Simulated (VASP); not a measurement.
# ScPd (Pm-3m) in VASP: notebook

The runs below take ScPd through relaxation of the atoms, with PBEsol.

All numbers are computed with VASP 6.6.1; they aren't measurements. Logs are shortened: lines on timing, memory, paths and dates and some standing lists are left out, and cuts for length are marked.

**1. The cell of the first run**

The structure is cubic, space group Pm-3m (No. 221). The conventional cell has a = 2.606 Å, b = 2.606 Å, c = 2.606 Å, α = 90.00°, β = 90.00°, γ = 90.00°. Within 3.0 Å of Sc (site symmetry m-3m) lie 8 Pd at 2.26 Å and 6 Sc at 2.61 Å. Pd (site symmetry m-3m) has 8 Sc at 2.26 Å and 6 Pd at 2.61 Å within 3.0 Å.

**2. Relaxation of the atoms, PBEsol**

Input file INCAR:

```
  PREC = Accurate
  ENCUT = 520
  EDIFF = 1E-6
  ISMEAR = -1
  SIGMA = 0.05
  LREAL = False
  LASPH = True
  NELM = 100
  ALGO = Normal
  ISIF = 2
  LWAVE = False
  LCHARG = False
  GGA = PS
  IBRION = 2
  NSW = 50
  EDIFFG = -0.01
```

Input file KPOINTS:

```
Automatic mesh
0
Gamma
  11 11 11
```

Input file POSCAR:

```
ScPd
1.0
    2.6057188268      0.0000000000      0.0000000000
    0.0000000000      2.6057188268      0.0000000000
    0.0000000000      0.0000000000      2.6057188268
Sc Pd
1 1
Direct
    0.5000000000      0.5000000000      0.5000000000
    0.0000000000      0.0000000000      0.0000000000
```

Potentials or basis: VASP PAW PBE potentials, release 64 (Sc_sv, Pd).

On the command line:

```bash
$ cat potpaw_PBE.64/Sc_sv/POTCAR potpaw_PBE.64/Pd/POTCAR > POTCAR
$ mpirun -np 1 vasp_std > vasp.out
```

OUTCAR:

```text
PREC = Accurate
   ENCUT = 520
   EDIFF = 1E-6
   ISMEAR = -1
   LREAL = False
   LASPH = True
   NELM = 100
   ISIF = 2
   GGA = PS
   IBRION = 2
   NSW = 50
   EDIFFG = -0.01

 ion  position               nearest neighbor table
   1  0.500  0.500  0.500-   2 2.26   2 2.26   2 2.26   2 2.26   2 2.26   2 2.26   2 2.26   2 2.26

   2  0.000  0.000  0.000-   1 2.26   1 2.26   1 2.26   1 2.26   1 2.26   1 2.26   1 2.26   1 2.26

  LATTYP: Found a simple cubic cell.
 ALAT       =     2.6057188268

  Lattice vectors:

 A1 = (   2.6057188268,   0.0000000000,   0.0000000000)
 A2 = (   0.0000000000,   2.6057188268,   0.0000000000)
 A3 = (   0.0000000000,   0.0000000000,   2.6057188268)

Analysis of symmetry for initial positions (statically):
=====================================================================
 Subroutine PRICEL returns:
 Original cell was already a primitive cell.

 Routine SETGRP: Setting up the symmetry group for a
 simple cubic supercell.

 Subroutine GETGRP returns: Found 48 space group operations
 (whereof 48 operations were pure point group operations)
 out of a pool of 48 trial point group operations.

The static configuration has the point symmetry O_h .

Analysis of symmetry for dynamics (positions and initial velocities):
=====================================================================
 Subroutine PRICEL returns:
 Original cell was already a primitive cell.

 Routine SETGRP: Setting up the symmetry group for a
 simple cubic supercell.

 Subroutine GETGRP returns: Found 48 space group operations
 (whereof 48 operations were pure point group operations)
 out of a pool of 48 trial point group operations.

The dynamic configuration has the point symmetry O_h .

 Subroutine INISYM returns: Found 48 space group operations
 (whereof 48 operations are pure point group operations),
 and found     1 'primitive' translations

----------------------------------------------------------------------------------------

                                     Primitive cell

  volume of cell :      17.6922

  direct lattice vectors                    reciprocal lattice vectors
     2.605718827  0.000000000  0.000000000     0.383771261  0.000000000  0.000000000
     0.000000000  2.605718827  0.000000000     0.000000000  0.383771261  0.000000000
     0.000000000  0.000000000  2.605718827     0.000000000  0.000000000  0.383771261

  length of vectors
     2.605718827  2.605718827  2.605718827     0.383771261  0.383771261  0.383771261

  position of ions in fractional coordinates (direct lattice)
     0.500000000  0.500000000  0.500000000
     0.000000000  0.000000000  0.000000000

  ion indices of the primitive-cell ions
   primitive index   ion index
                 1           1
                 2           2

----------------------------------------------------------------------------------------

 KPOINTS: Automatic mesh

Automatic generation of k-mesh.
 Grid dimensions read from file:
 generate k-points for:   11   11   11

 Generating k-lattice:

  Cartesian coordinates                     Fractional coordinates (reciprocal lattice)
     0.034888296  0.000000000  0.000000000     0.090909091  0.000000000  0.000000000
     0.000000000  0.034888296  0.000000000     0.000000000  0.090909091  0.000000000
     0.000000000  0.000000000  0.034888296     0.000000000  0.000000000  0.090909091

  Length of vectors
     0.034888296  0.034888296  0.034888296

  Shift w.r.t. Gamma in fractional coordinates (k-lattice)
     0.000000000  0.000000000  0.000000000

 Subroutine IBZKPT returns following result:
 ===========================================

 Found     56 irreducible k-points:

 Following reciprocal coordinates:
            Coordinates               Weight
  0.000000  0.000000  0.000000      1.000000
  0.090909  0.000000  0.000000      6.000000
  0.181818  0.000000  0.000000      6.000000
  0.272727  0.000000  0.000000      6.000000
  0.363636  0.000000  0.000000      6.000000
  0.454545  0.000000  0.000000      6.000000
[... 16 lines left out ...]
  0.181818  0.090909  0.090909     24.000000
  0.272727  0.090909  0.090909     24.000000
 [... further k-points ...]
   k-points           NKPTS =     56   k-points in BZ     NKDIM =     56   number of bands    NBANDS=     14
   number of dos      NEDOS =    301   number of ions     NIONS =      2
   total plane-waves  NPLWV =   8000
   dimension x,y,z NGX =    20 NGY =   20 NGZ =   20
   dimension x,y,z NGXF=    40 NGYF=   40 NGZF=   40
   ions per type =               1   1
   NGX,Y,Z   is equivalent  to a cutoff of  12.76, 12.76, 12.76 a.u.
   NGXF,Y,Z  is equivalent  to a cutoff of  25.52, 25.52, 25.52 a.u.
 SYSTEM =  unknown system
   PREC   = accura    normal or accurate (medium, high low for compatibility)
   ISTART =      0    job   : 0-new  1-cont  2-samecut
   ICHARG =      2    charge: 1-file 2-atom 10-const
   ISPIN  =      1    spin polarized calculation?
   LNONCOLLINEAR =      F non collinear calculations
   LSORBIT =      F    spin-orbit coupling
   LASPH  =      T    aspherical Exc in radial PAW
   ENCUT  =  520.0 eV  38.22 Ry    6.18 a.u.   4.84  4.84  4.84*2*pi/ulx,y,z
   NELM   =    100;   NELMIN=  2; NELMDL= -5     # of ELM steps
   EDIFF  = 0.1E-05   stopping-criterion for ELM
   LREAL  =      F    real-space projection
   EDIFFG = -.1E-01   stopping-criterion for IOM
   NSW    =     50    number of steps for IOM
   IBRION =      2    ionic relax: 0-MD 1-quasi-New 2-CG
   NFREE  =      1    steps in history (QN), initial steepest desc. (CG)
   ISIF   =      2    stress and relaxation
   ISYM   =      2    0-nonsym 1-usesym 2-fastsym
   POTIM  = 0.5000    time-step for ionic-motion
   TEBEG  =    0.0;   TEEND  =   0.0 temperature during run
   PSTRESS=    0.0 pullay stress
   NELECT =      21.0000    total number of electrons
   NUPDOWN=      -1.0000    fix difference up-down
   EMIN   =  10.00;   EMAX   =-10.00  energy-range for DOS
   EFERMI =   0.00;   METHOD = LEGACY
   ISMEAR =    -1;   SIGMA  =   0.05  broadening in eV -4-tet -1-fermi 0-gaus
   EFERMI_NEDOS =   21; number of points for ismear=-14 and -15
   IALGO  =     38    algorithm
   IMIX   =      4    mixing-type and parameters
     AMIX     =   0.40;   BMIX     =  1.00
     AMIX_MAG =   1.60;   BMIX_MAG =  1.00
  volume/ion in A,a.u.               =       8.85        59.70
  Fermi-wavevector in a.u.,A,eV,Ry     =   1.733353  3.275562 40.878881  3.004513
  Thomas-Fermi vector in A             =   2.807356
   LORBIT       =      0    0 simple, 1 ext, 2 COOP (PROOUT), +10 PAW based schemes
   GGA     = PS    functional components
   LHFCALC =     F    Hartree Fock is set to
   AEXX    =    0.0000 exact exchange contribution
   IVDW    =     0    specifies the selected vdW correction
   LEPSILON=     F    determine dielectric tensor
   LRPA    =     F    only Hartree local field effects (RPA)
 conjugate gradient relaxation of ions
 non-spin polarized calculation
  energy-cutoff  :      520.00
  volume of cell :       17.69
 maximum number of plane-waves:       491
 NGX is ok and might be reduce to    20
   NGX =  9   NGY =  9   NGZ =  9

 number of electron      21.0000002 magnetization

 Free energy of the ion-electron system (eV)
  ---------------------------------------------------
  ext. energy  EPLUGINS =         0.00000000
  ---------------------------------------------------
  free energy    TOTEN  =        -4.06838543 eV

  energy without entropy =       -4.05727088  energy(sigma->0) =       -4.06282816

 E-fermi :  18.1899     XC(G=0): -16.0132

 val. band max:       18.1669075601   @ k =   0.4545   0.1818   0.0909
 cond. band min:      18.1939649305   @ k =   0.4545   0.2727   0.1818
 fundamental gap:      0.0270573703
 Fermi energy:        18.1898973041

 k-point     1 :       0.0000    0.0000    0.0000
  band No.  band energies     occupation
      1     -30.9664      2.00000
      2      -8.9888      2.00000
      3      -8.9888      2.00000
      4      -8.9888      2.00000
      5       6.6078      2.00000
      6       6.6078      2.00000
      7       9.1896      2.00000
      8      12.1289      2.00000
      9      12.1289      2.00000
     10      12.1289      2.00000
     11      19.5864      0.00000
     12      19.5864      0.00000
     13      24.4628      0.00000
     14      24.4628      0.00000

 k-point     2 :       0.0909    0.0000    0.0000
  band No.  band energies     occupation
      1     -30.9334      2.00000
      2      -9.1912      2.00000
      3      -8.9946      2.00000
      4      -8.9946      2.00000
      5       6.7187      2.00000
      6       6.9180      2.00000
      7       9.5079      2.00000
      8      12.1087      2.00000
      9      12.1087      2.00000
     10      12.1921      2.00000
     11      19.2350      0.00000
     12      19.7330      0.00000
     13      23.7738      0.00000
     14      23.7738      0.00000

 k-point     3 :       0.1818    0.0000    0.0000
  band No.  band energies     occupation
      1     -30.8442      2.00000
      2      -9.7080      2.00000
      3      -9.0104      2.00000
      4      -9.0104      2.00000
      5       7.0378      2.00000
      6       7.7778      2.00000
      7      10.3739      2.00000
      8      12.0682      2.00000
      9      12.0682      2.00000
     10      12.3681      2.00000
     11      18.3146      0.15266
     12      20.1229      0.00000
     13      22.3480      0.00000
     14      22.3480      0.00000
[... 324 lines left out ...]
 k-point    23 :       0.1818    0.0909    0.0909
  band No.  band energies     occupation
      1     -30.7906      2.00000
      2      -9.6975      2.00000
      3      -9.1836      2.00000
      4      -9.1626      2.00000
      5       7.5010      2.00000
      6       8.0625      2.00000
      7      10.5620      2.00000
      8      11.7728      2.00000
      9      11.8260      2.00000
     10      12.8990      2.00000
     11      18.6622      0.00016
     12      19.8542      0.00000
     13      21.0324      0.00000
     14      22.3291      0.00000

 k-point    24 :       0.2727    0.0909    0.0909
  band No.  band energies     occupation
      1     -30.6823      2.00000
      2     -10.2848      2.00000
      3      -9.1857      2.00000
      4      -9.1590      2.00000
      5       7.9098      2.00000
      6       9.2205      2.00000
      7      10.8346      2.00000
      8      11.7743      2.00000
      9      12.1835      2.00000
     10      13.1578      2.00000
     11      17.7130      1.99986
     12      20.0766      0.00000
     13      20.6763      0.00000
     14      20.9271      0.00000

 [... further k-points ...]

------------------------ aborting loop because EDIFF is reached ----------------------------------------

  FORCE on cell =-STRESS in cart. coord.  units (eV):
  Direction    XX          YY          ZZ          XY          YZ          ZX
  --------------------------------------------------------------------------------------
  -------------------------------------------------------------------------------------
  Total       37.7215520     37.7215520     37.7215520      0.0000000      0.0000000      0.0000000
  in kB     3415.9970171   3415.9970171   3415.9970171      0.0000000      0.0000000      0.0000000
  external PRESSURE =    3415.9970171 kB  Pullay stress =       0.0000000 kB

 VOLUME and BASIS-vectors are now :
 -----------------------------------------------------------------------------
  energy-cutoff  :      520.00
  volume of cell :       17.69
      direct lattice vectors                 reciprocal lattice vectors
     2.605718827  0.000000000  0.000000000     0.383771261  0.000000000  0.000000000
     0.000000000  2.605718827  0.000000000     0.000000000  0.383771261  0.000000000
     0.000000000  0.000000000  2.605718827     0.000000000  0.000000000  0.383771261

 POSITION                                       TOTAL-FORCE (eV/Angst)
 -----------------------------------------------------------------------------------
      1.30286      1.30286      1.30286         0.000000      0.000000      0.000000
      0.00000      0.00000      0.00000         0.000000      0.000000      0.000000
 -----------------------------------------------------------------------------------
    total drift:                               -0.000000      0.000000      0.000000

  FREE ENERGIE OF THE ION-ELECTRON SYSTEM (eV)
  ---------------------------------------------------
  free  energy   TOTEN  =        -4.0683854343 eV

  energy  without entropy=       -4.0572708769  energy(sigma->0) =       -4.06282816

 reached required accuracy - stopping structural energy minimisation
```

It took 13 s on 1 thread of Intel Xeon 8259CL, shared host; peak memory 0.13 GiB.

Results:

| Property | Result |
| --- | --- |
| Free energy | -4.0684 eV |
| Pressure after relaxing | 341.6 GPa |
| Band gap on the k mesh | zero (an odd number of electrons rules out a gap without spin polarisation) |

Final structure:
```
CELL_PARAMETERS angstrom
2.60572 0.00000 0.00000
0.00000 2.60572 0.00000
0.00000 0.00000 2.60572
ATOMIC_POSITIONS crystal
Sc 0.50000 0.50000 0.50000
Pd 0.00000 0.00000 0.00000
```

Levels at points of the mesh, in eV from the Fermi level:
```tsv
k point	band 8	band 9	band 10	band 11	band 12	band 13
(0.00, 0.00, 0.00)	-6.06	-6.06	-6.06	1.40	1.40	6.27
```

Caveat: the relaxation stopped at its first step, so nothing moved; the PAW data sets were made with another functional, which shifts forces and pressure a little.

**3. Relaxation of the atoms, PBEsol**

This run uses another cell than the first one, of 10.62 Å³/atom.

Input file INCAR:

```
SYSTEM = ScPd
PREC = Accurate
ENCUT = 520
EDIFF = 1E-6
ISMEAR = -1
SIGMA = 0.05
LREAL = .FALSE.
LASPH = .TRUE.
NELM = 100
ALGO = Normal
ISIF = 2
LWAVE = .FALSE.
LCHARG = .FALSE.
GGA = PS
IBRION = 2
NSW = 50
EDIFFG = -0.01
```

Input file KPOINTS:

```
regular mesh
0
G
  11 11 11
  0 0 0
```

Input file POSCAR:

```
ScPd
1.0
    2.7689894402      0.0000000000      0.0000000000
    0.0000000000      2.7689894402      0.0000000000
    0.0000000000      0.0000000000      2.7689894402
Sc Pd
1 1
Direct
    0.5000000000      0.5000000000      0.5000000000
    0.0000000000      0.0000000000      0.0000000000
```

Potentials or basis: VASP PAW PBE potentials, release 64 (Sc_sv, Pd).

On the command line:

```bash
$ cat potpaw_PBE.64/Sc_sv/POTCAR potpaw_PBE.64/Pd/POTCAR > POTCAR
$ mpirun -np 1 vasp_std > vasp.out
```

Run time: 14 s. Hardware: 1 thread of Intel Xeon 8259CL, shared host; peak memory 0.15 GiB.

The run converged. Its results:

- Free energy: -9.5172 eV
- Pressure after relaxing: 173.2 GPa
- Band gap on the k mesh: zero (an odd number of electrons rules out a gap without spin polarisation)

Final structure:
```
Sc Pd
1.0
     2.76899    0.00000    0.00000
     0.00000    2.76899    0.00000
     0.00000    0.00000    2.76899
Sc Pd
1 1
Direct
  0.50000 0.50000 0.50000
  0.00000 0.00000 0.00000
```

Levels at points of the mesh, in eV from the Fermi level:
```tsv
k point	band 8	band 9	band 10	band 11	band 12	band 13
(0.00, 0.00, 0.00)	-4.94	-4.94	-4.94	1.52	1.52	5.51
```

Caveat: the relaxation stopped at its first step, so nothing moved; the PAW data sets were made with another functional, which shifts forces and pressure a little.

**4. Relaxation of the atoms, PBEsol**

This run uses another cell than the first one, of 13.27 Å³/atom.

Input file INCAR:

```
SYSTEM = ScPd
ALGO = Normal
EDIFF = 1E-7
EDIFFG = -0.01
ENCUT = 520
GGA = PS
IBRION = 2
ISIF = 2
ISMEAR = -1
LASPH = .True.
LCHARG = .False.
LREAL = .False.
LWAVE = .False.
NELM = 80
NSW = 50
PREC = Accurate
SIGMA = 0.05
```

Input file KPOINTS:

```
k-points
0
Gamma
  11 11 11
  0 0 0
```

Input file POSCAR:

```
ScPd
1.0
    2.9828034531      0.0000000000      0.0000000000
    0.0000000000      2.9828034531      0.0000000000
    0.0000000000      0.0000000000      2.9828034531
Sc Pd
1 1
Direct
    0.5000000000      0.5000000000      0.5000000000
    0.0000000000      0.0000000000      0.0000000000
```

On the command line:

```bash
$ cat potpaw_PBE.64/Sc_sv/POTCAR potpaw_PBE.64/Pd/POTCAR > POTCAR
$ mpirun -np 1 vasp_std > vasp.out
```

Wall time 20 s (1 thread of Intel Xeon 8259CL, shared host); peak memory 0.15 GiB.

The run converged. Its results:

* Free energy: -13.1175 eV
* Pressure after relaxing: 60.4 GPa
* Band gap on the k mesh: zero (an odd number of electrons rules out a gap without spin polarisation)

Final structure:
```
CELL_PARAMETERS angstrom
2.98280 0.00000 0.00000
0.00000 2.98280 0.00000
0.00000 0.00000 2.98280
ATOMIC_POSITIONS crystal
Sc 0.50000 0.50000 0.50000
Pd 0.00000 0.00000 0.00000
```

Levels at points of the mesh, in eV from the Fermi level:
| k point | band 7 | band 8 | band 9 | band 10 | band 11 | band 12 | band 13 | band 14 |
| --- | --- | --- | --- | --- | --- | --- | --- | --- |
| (0.00, 0.00, 0.00) | -6.88 | -3.93 | -3.93 | -3.93 | 1.40 | 1.40 | 4.46 | 4.46 |

Caveat: the relaxation stopped at its first step, so nothing moved; the PAW data sets were made with another functional, which shifts forces and pressure a little.

**5. Summary**

| cell | gap on the mesh (eV) | pressure (GPa) |
| --- | --- | --- |
| atoms relaxed from a = 2.606 Å, 2 atoms | none | 341.6 |
| atoms relaxed from a = 2.769 Å, 2 atoms | none | 173.2 |
| atoms relaxed from a = 2.983 Å, 2 atoms | none | 60.4 |

Alike in all rows: task relaxation of the atoms; level PBEsol; potentials or basis VASP PAW PBE potentials, release 64 (Sc_sv, Pd); no spin polarisation; k mesh 11 × 11 × 11; cutoff (eV) 520; smearing fermi-dirac 0.05 eV.

Caveats: the relaxation stopped at its first step, so nothing moved; the PAW data sets were made with another functional, which shifts forces and pressure a little.

Absolute energies hang on the potentials; compare differences alone.

The gap in the log of VASP goes by the Fermi energy; the results here count the filled bands.